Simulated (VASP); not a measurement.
# ZnSe (Stilleite) (F-43m) in VASP: a series of runs, part 2 of 2

VASP 6.6.1. Earlier steps stand in the parts before.

## (4) Single point, PBEsol+D3(BJ)

This run uses another cell than the first one, of 21.77 Å³/atom, 1.002 times its volume.

File INCAR:

```
PREC     = Accurate       # precision mode
ENCUT    = 520            # plane-wave cutoff, eV
EDIFF    = 1E-7           # SCF threshold, eV
ISMEAR   = -1             # smearing method
SIGMA    = 0.05           # smearing width, eV
LREAL    = F              # projectors in reciprocal space
LASPH    = T              # aspherical terms in the spheres
NELM     = 100            # most SCF steps
ALGO     = Normal         # electronic algorithm
ISIF     = 2              # what is computed and relaxed
LWAVE    = F              # write WAVECAR
LCHARG   = F              # write CHGCAR
GGA      = PS             # functional
IVDW     = 12             # dispersion correction
NBANDS   = 16             # bands
```

File KPOINTS:

```
Automatic mesh
0
Gamma
  8 8 8
```

File POSCAR:

```
ZnSe
1.0
    0.0000000000      2.7920770840      2.7920770840
    2.7920770840      0.0000000000      2.7920770840
    2.7920770840      2.7920770840      0.0000000000
Se Zn
1 1
Direct
    0.7500000000      0.7500000000      0.7500000000
    0.0000000000      0.0000000000      0.0000000000
```

Run with:

```sh
$ cat potpaw_PBE.64/Se/POTCAR potpaw_PBE.64/Zn/POTCAR > POTCAR
$ mpirun -np 1 vasp_std > vasp.out
```

Run time: 46 s. Hardware: 1 thread of AMD EPYC 7R13, shared host; peak memory 0.16 GiB.

It converged, with:

| Quantity | Value |
| --- | --- |
| Free energy | -7.3588 eV |
| Pressure | 0.0 GPa |
| Band gap on the k mesh | 1.35 eV, direct |
| Dispersion energy per atom | -0.297 eV |

Levels at points of the mesh, in eV from the valence-band top:
```
           k point  band 6  band 7  band 8  band 9  band 10  band 11  band 12  band 13
(0.00, 0.00, 0.00)   -6.32    0.00    0.00    0.00     1.35     5.71     5.71     5.71
(0.50, 0.00, 0.00)   -6.14   -5.58   -0.94   -0.94     2.52     6.29     6.29     8.51
(0.50, 0.50, 0.00)   -6.12   -4.99   -2.37   -2.37     2.73     3.36    10.94    11.48
```

Caveat: three body term missing; the PAW data sets were made with another functional, which shifts forces and pressure a little.

## (5) Single point, PBEsol

This run uses another cell than the first one, of 22.34 Å³/atom, 1.029 times its volume.

File INCAR:

```
ALGO     = Normal         # electronic algorithm
EDIFF    = 1E-7           # SCF threshold, eV
ENCUT    = 520            # plane-wave cutoff, eV
GGA      = PS             # functional
ISIF     = 2              # what is computed and relaxed
ISMEAR   = -1             # smearing method
LASPH    = True           # aspherical terms in the spheres
LCHARG   = False          # write CHGCAR
LREAL    = False          # projectors in reciprocal space
LWAVE    = False          # write WAVECAR
NBANDS   = 16             # bands
NELM     = 60             # most SCF steps
PREC     = Accurate       # precision mode
SIGMA    = 0.05           # smearing width, eV
```

File KPOINTS:

```
k-points
0
Gamma
  8 8 8
```

File POSCAR:

```
ZnSe
1.0
    0.0000000000      2.8166002425      2.8166002425
    2.8166002425      0.0000000000      2.8166002425
    2.8166002425      2.8166002425      0.0000000000
Se Zn
1 1
Direct
    0.7500000000      0.7500000000      0.7500000000
    0.0000000000      0.0000000000      0.0000000000
```

Run with:

```sh
$ cat potpaw_PBE.64/Se/POTCAR potpaw_PBE.64/Zn/POTCAR > POTCAR
$ mpirun -np 1 vasp_std > vasp.out
```

Wall time 43 s (1 thread of AMD EPYC 7R13, shared host); peak memory 0.15 GiB.

It converged, with:

| Property | Result |
| --- | --- |
| Free energy | -6.7731 eV |
| Pressure | 0.3 GPa |
| Band gap on the k mesh | 1.24 eV, direct |

Levels at points of the mesh, in eV from the valence-band top:
```tsv
k point	band 6	band 7	band 8	band 9	band 10	band 11	band 12	band 13
(0.00, 0.00, 0.00)	-6.24	0.00	0.00	0.00	1.24	5.73	5.73	5.73
(0.50, 0.00, 0.00)	-6.07	-5.40	-0.90	-0.90	2.48	6.30	6.30	8.45
(0.50, 0.50, 0.00)	-6.05	-4.87	-2.28	-2.28	2.80	3.37	10.74	11.30
```

Caveat: the PAW data sets were made with another functional, which shifts forces and pressure a little.

## (6) The runs side by side

```csv
level,cell,gap on the mesh (eV),pressure (GPa)
PBEsol,"a = 3.946 Å, angles 60.0°, 2 atoms",1.36,2.3
PBEsol+D3(BJ),"a = 3.942 Å, angles 60.0°, 2 atoms",1.37,0.3
PBEsol+D3(BJ),"a = 3.949 Å, angles 60.0°, 2 atoms",1.35,0.0
PBEsol,"a = 3.983 Å, angles 60.0°, 2 atoms",1.24,0.3
```

Alike in all rows: task single point; potentials or basis VASP PAW PBE potentials, release 64 (Se, Zn); no spin polarisation; k mesh 8 × 8 × 8; cutoff (eV) 520; smearing fermi-dirac 0.05 eV.

Caveats: the PAW data sets were made with another functional, which shifts forces and pressure a little; three body term missing (some runs).

Absolute energies hang on the potentials; compare differences alone.

## (7) How close it comes

Step 2. Against the measured gap of ZnSe, 2.695 eV (an exciton energy, a little under the gap; 300 K; “Alloy Disordering Effects on the Thermal Conductivity and Energy Gap Temperature Dependence of Cd1−xZnxSe Ternary Crystals Grown by the Bridgman Method”, 2023, pmc:10253836), the calculated 1.36 eV is off by -1.34 eV. Spin-orbit coupling on Se is left out. The value is that of PBEsol, without temperature or zero-point motion. Semilocal functionals fall short of measured gaps as a rule.

Step 3. Measured gap of ZnSe: 2.695 eV (an exciton energy, a little under the gap; 300 K; “Alloy Disordering Effects on the Thermal Conductivity and Energy Gap Temperature Dependence of Cd1−xZnxSe Ternary Crystals Grown by the Bridgman Method”, 2023, pmc:10253836). This calculation gives 1.37 eV (-1.33 eV). Spin-orbit coupling on Se is left out. The value is that of PBEsol+D3(BJ), without temperature or zero-point motion. Semilocal functionals fall short of measured gaps as a rule.

Step 4. Against the measured gap of ZnSe, 2.695 eV (an exciton energy, a little under the gap; 300 K; “Alloy Disordering Effects on the Thermal Conductivity and Energy Gap Temperature Dependence of Cd1−xZnxSe Ternary Crystals Grown by the Bridgman Method”, 2023, pmc:10253836), the calculated 1.35 eV is off by -1.35 eV. Spin-orbit coupling on Se is left out. The value is that of PBEsol+D3(BJ), without temperature or zero-point motion. Semilocal functionals fall short of measured gaps as a rule.

Step 5. Measured gap of ZnSe: 2.695 eV (an exciton energy, a little under the gap; 300 K; “Alloy Disordering Effects on the Thermal Conductivity and Energy Gap Temperature Dependence of Cd1−xZnxSe Ternary Crystals Grown by the Bridgman Method”, 2023, pmc:10253836). This calculation gives 1.24 eV (-1.45 eV). So large a miss can be the level of theory's own, or it may mean another phase, state or a wrong row. Spin-orbit coupling on Se is left out. The value is that of PBEsol, without temperature or zero-point motion. Semilocal functionals fall short of measured gaps as a rule.
